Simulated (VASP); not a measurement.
# IrOs (P-6m2) in VASP: a series of runs

Runs on IrOs. Level: PBEsol. Tasks: single point.

Program: VASP 6.6.1. These are calculated values, not measurements. Logs are shortened: lines on timing, memory, paths and dates and some standing lists are left out, and cuts for length are marked.

### Step 1. The cell of the first run

The structure is hexagonal, space group P-6m2 (No. 187). Conventional cell: a = 2.780 Å, b = 2.780 Å, c = 4.418 Å, α = 90.00°, β = 90.00°, γ = 120.00°. Os (site symmetry -6m2) has 6 Ir at 2.73 Å and 6 Os at 2.78 Å within 3.6 Å. Within 3.6 Å of Ir (site symmetry -6m2) lie 6 Os at 2.73 Å and 6 Ir at 2.78 Å.

### Step 2. Single point, PBEsol

File INCAR:

```
SYSTEM = IrOs
  ALGO = Normal
  EDIFF = 1E-6
  ENCUT = 520
  GGA = PS
  ISIF = 2
  ISMEAR = -1
  LASPH = .TRUE.
  LCHARG = .FALSE.
  LREAL = .FALSE.
  LWAVE = .FALSE.
  NBANDS = 16
  NELM = 80
  PREC = Accurate
  SIGMA = 0.1
```

File KPOINTS:

```
k-points
0
G
  12 12 7
  0 0 0
```

File POSCAR:

```
IrOs
1.0
    2.7797254167      0.0000000000      0.0000000000
   -1.3898632149      2.4073133488      0.0000000000
    0.0000000000      0.0000000000      4.4182696204
Os Ir
1 1
Direct
    0.3333333333      0.6666666667      0.0000000000
    0.6666666667      0.3333333333      0.5000000000
```

Potentials or basis: VASP PAW PBE potentials, release 64 (Os, Ir).

Launch:

```
$ cat potpaw_PBE.64/Os/POTCAR potpaw_PBE.64/Ir/POTCAR > POTCAR
$ mpirun -np 1 vasp_std > vasp.out
```

OUTCAR:

```text
SYSTEM = IrOs
   EDIFF = 1E-6
   ENCUT = 520
   GGA = PS
   ISIF = 2
   ISMEAR = -1
   LASPH = .TRUE.
   LREAL = .FALSE.
   NELM = 80
   PREC = Accurate

 ion  position               nearest neighbor table
   1  0.333  0.667  0.000-   2 2.73   2 2.73   2 2.73   2 2.73   2 2.73   2 2.73
   2  0.667  0.333  0.500-   1 2.73   1 2.73   1 2.73   1 2.73   1 2.73   1 2.73

  LATTYP: Found a hexagonal cell.
 ALAT       =     2.7797254167
 C/A-ratio  =     1.5894626116

  Lattice vectors:

 A1 = (   2.7797254167,   0.0000000000,   0.0000000000)
 A2 = (  -1.3898632149,   2.4073133488,   0.0000000000)
 A3 = (   0.0000000000,   0.0000000000,   4.4182696204)

Analysis of symmetry for initial positions (statically):
=====================================================================
 Subroutine PRICEL returns:
 Original cell was already a primitive cell.

 Routine SETGRP: Setting up the symmetry group for a
 hexagonal supercell.

 Subroutine GETGRP returns: Found 12 space group operations
 (whereof 12 operations were pure point group operations)
 out of a pool of 24 trial point group operations.

The static configuration has the point symmetry D_3h.

Analysis of symmetry for dynamics (positions and initial velocities):
=====================================================================
 Subroutine PRICEL returns:
 Original cell was already a primitive cell.

 Routine SETGRP: Setting up the symmetry group for a
 hexagonal supercell.

 Subroutine GETGRP returns: Found 12 space group operations
 (whereof 12 operations were pure point group operations)
 out of a pool of 24 trial point group operations.

The dynamic configuration has the point symmetry D_3h.

 Subroutine INISYM returns: Found 12 space group operations
 (whereof 12 operations are pure point group operations),
 and found     1 'primitive' translations

----------------------------------------------------------------------------------------

                                     Primitive cell

  volume of cell :      29.5656

  direct lattice vectors                    reciprocal lattice vectors
     2.779725417  0.000000000  0.000000000     0.359747763  0.207700498  0.000000000
    -1.389863215  2.407313349  0.000000000     0.000000000  0.415400845  0.000000000
     0.000000000  0.000000000  4.418269620     0.000000000  0.000000000  0.226332951
[... 75 lines left out ...]
   PREC   = accura    normal or accurate (medium, high low for compatibility)
   ISTART =      0    job   : 0-new  1-cont  2-samecut
   ICHARG =      2    charge: 1-file 2-atom 10-const
   ISPIN  =      1    spin polarized calculation?
   LNONCOLLINEAR =      F non collinear calculations
   LSORBIT =      F    spin-orbit coupling
   LASPH  =      T    aspherical Exc in radial PAW
   ENCUT  =  520.0 eV  38.22 Ry    6.18 a.u.   5.17  5.17  8.22*2*pi/ulx,y,z
   NELM   =     80;   NELMIN=  2; NELMDL= -5     # of ELM steps
   EDIFF  = 0.1E-05   stopping-criterion for ELM
   LREAL  =      F    real-space projection
   EDIFFG = 0.1E-04   stopping-criterion for IOM
   NSW    =      0    number of steps for IOM
   IBRION =     -1    ionic relax: 0-MD 1-quasi-New 2-CG
   NFREE  =      0    steps in history (QN), initial steepest desc. (CG)
   ISIF   =      2    stress and relaxation
   ISYM   =      2    0-nonsym 1-usesym 2-fastsym
   POTIM  = 0.5000    time-step for ionic-motion
   TEBEG  =    0.0;   TEEND  =   0.0 temperature during run
   PSTRESS=    0.0 pullay stress
   NELECT =      17.0000    total number of electrons
   NUPDOWN=      -1.0000    fix difference up-down
   EMIN   =  10.00;   EMAX   =-10.00  energy-range for DOS
   EFERMI =   0.00;   METHOD = LEGACY
   ISMEAR =    -1;   SIGMA  =   0.10  broadening in eV -4-tet -1-fermi 0-gaus
   EFERMI_NEDOS =   21; number of points for ismear=-14 and -15
   IALGO  =     38    algorithm
   IMIX   =      4    mixing-type and parameters
     AMIX     =   0.40;   BMIX     =  1.00
     AMIX_MAG =   1.60;   BMIX_MAG =  1.00
  volume/ion in A,a.u.               =      14.78        99.76
  Fermi-wavevector in a.u.,A,eV,Ry     =   1.361326  2.572534 25.214442  1.853209
  Thomas-Fermi vector in A             =   2.487912
   LORBIT       =      0    0 simple, 1 ext, 2 COOP (PROOUT), +10 PAW based schemes
   GGA     = PS    functional components
   LHFCALC =     F    Hartree Fock is set to
   AEXX    =    0.0000 exact exchange contribution
   IVDW    =     0    specifies the selected vdW correction
   LEPSILON=     F    determine dielectric tensor
   LRPA    =     F    only Hartree local field effects (RPA)
 non-spin polarized calculation
  energy-cutoff  :      520.00
  volume of cell :       29.57
 maximum number of plane-waves:       810
 NGX is ok and might be reduce to    24
   NGX = 11   NGY = 11   NGZ = 17

 number of electron      16.9999998 magnetization

 Free energy of the ion-electron system (eV)
  ---------------------------------------------------
  ext. energy  EPLUGINS =         0.00000000
  ---------------------------------------------------
  free energy    TOTEN  =       -21.93040818 eV

  energy without entropy =      -21.87347782  energy(sigma->0) =      -21.90194300

 E-fermi :   9.2126     XC(G=0): -13.8433

 val. band max:        9.2107393877   @ k =   0.5000   0.0000   0.4286
 cond. band min:       9.2139131632   @ k =   0.2500   0.1667   0.2857
 fundamental gap:      0.0031737755
 Fermi energy:         9.2126166472

 k-point     1 :       0.0000    0.0000    0.0000
  band No.  band energies     occupation
      1      -1.6204      2.00000
      2       1.5165      2.00000
      3       5.6517      2.00000
      4       5.6517      2.00000
      5       5.9401      2.00000
      6       6.7286      2.00000
[... 433 lines left out ...]
      3       3.6315      2.00000
      4       4.7024      2.00000
      5       5.8299      2.00000
      6       5.9517      2.00000
[... 8 lines left out ...]
     15      23.1078      0.00000
     16      23.8887      0.00000

 [... further k-points ...]
[... 5 lines left out ...]
  --------------------------------------------------------------------------------------
  -------------------------------------------------------------------------------------
  Total       -3.6785821     -3.6785837     -3.4734563      0.0000008      0.0000000     -0.0000000
  in kB     -199.3445189   -199.3446054   -188.2286321      0.0000419      0.0000000     -0.0000000
  external PRESSURE =    -195.6392522 kB  Pullay stress =       0.0000000 kB

 VOLUME and BASIS-vectors are now :
 -----------------------------------------------------------------------------
  energy-cutoff  :      520.00
  volume of cell :       29.57
      direct lattice vectors                 reciprocal lattice vectors
     2.779725417  0.000000000  0.000000000     0.359747763  0.207700498  0.000000000
    -1.389863215  2.407313349  0.000000000     0.000000000  0.415400845  0.000000000
     0.000000000  0.000000000  4.418269620     0.000000000  0.000000000  0.226332951

 POSITION                                       TOTAL-FORCE (eV/Angst)
 -----------------------------------------------------------------------------------
     -0.00000      1.60488      0.00000         0.000000      0.000000      0.000000
      1.38986      0.80244      2.20913        -0.000000     -0.000000      0.000000
 -----------------------------------------------------------------------------------
    total drift:                               -0.000000     -0.000000      0.000000

  FREE ENERGIE OF THE ION-ELECTRON SYSTEM (eV)
  ---------------------------------------------------
  free  energy   TOTEN  =       -21.9304081756 eV

  energy  without entropy=      -21.8734778231  energy(sigma->0) =      -21.90194300
```

stdout:

```text
POSCAR found type information on POSCAR OsIr
 POSCAR found :  2 types and       2 ions
 scaLAPACK will be used
 -----------------------------------------------------------------------------
|                                                                             |
|                                                                             |
|     You enforced a specific xc type in the INCAR file but a different       |
|     I HOPE YOU KNOW WHAT YOU ARE DOING!                                     |
|                                                                             |
 -----------------------------------------------------------------------------

 LDA part: xc-table for (Slater+PW92), standard interpolation
 POSCAR, INCAR and KPOINTS ok, starting setup
 FFT: planning ... GRIDC
 FFT: planning ... GRID_SOFT
 FFT: planning ... GRID
 WAVECAR not read
 entering main loop
```

Wall time 22 s (1 thread of Intel Xeon Platinum 8488C (Sapphire Rapids), shared host); peak memory 0.18 GiB.

Results:

* Free energy: -21.9304 eV
* Pressure: -19.6 GPa

Caveat: the PAW data sets were made with another functional, which shifts forces and pressure a little; spin-orbit coupling is left out, which moves the levels of the heavy elements.

### Step 3. Single point, PBEsol

This run uses another cell than the first one, of 15.07 Å³/atom, 1.019 times its volume.

File INCAR:

```
SYSTEM = IrOs
PREC = Accurate
ENCUT = 520
EDIFF = 1E-7
ISMEAR = -1
SIGMA = 0.1
LREAL = .False.
LASPH = .True.
NELM = 80
ALGO = Normal
ISIF = 2
LWAVE = .False.
LCHARG = .False.
GGA = PS
NBANDS = 16
```

File KPOINTS:

```
regular mesh
0
Gamma
  12 12 7
  0 0 0
```

File POSCAR:

```
IrOs
1.0
    2.7974311515      0.0000000000      0.0000000000
   -1.3987160855      2.4226469683      0.0000000000
    0.0000000000      0.0000000000      4.4464122239
Os Ir
1 1
Direct
    0.3333333333      0.6666666667      0.0000000000
    0.6666666667      0.3333333333      0.5000000000
```

Potentials or basis: VASP PAW PBE potentials, release 64 (Os, Ir).

Launch:

```
$ cat potpaw_PBE.64/Os/POTCAR potpaw_PBE.64/Ir/POTCAR > POTCAR
$ mpirun -np 1 vasp_std > vasp.out
```

Run time: 24 s. Hardware: 1 thread of Intel Xeon Platinum 8488C (Sapphire Rapids), shared host; peak memory 0.18 GiB.

Results (log left out):

* Free energy: -21.8511 eV
* Pressure: -25.2 GPa

Stress tensor (GPa, compression positive):
```
-25.43   0.00   0.00
  0.00 -25.43   0.00
  0.00   0.00 -24.79
```

Levels at points of the mesh, in eV from the Fermi level:
| k point | band 5 | band 6 | band 7 | band 8 | band 9 | band 10 | band 11 | band 12 |
| --- | --- | --- | --- | --- | --- | --- | --- | --- |
| (0.00, 0.00, 0.00) | -3.18 | -2.41 | -2.41 | -2.11 | -2.11 | -0.45 | 0.80 | 0.80 |
| (0.50, 0.00, 0.00) | -3.18 | -2.94 | -2.35 | 0.55 | 1.52 | 1.93 | 2.99 | 4.57 |

Caveat: the PAW data sets were made with another functional, which shifts forces and pressure a little; spin-orbit coupling is left out, which moves the levels of the heavy elements.
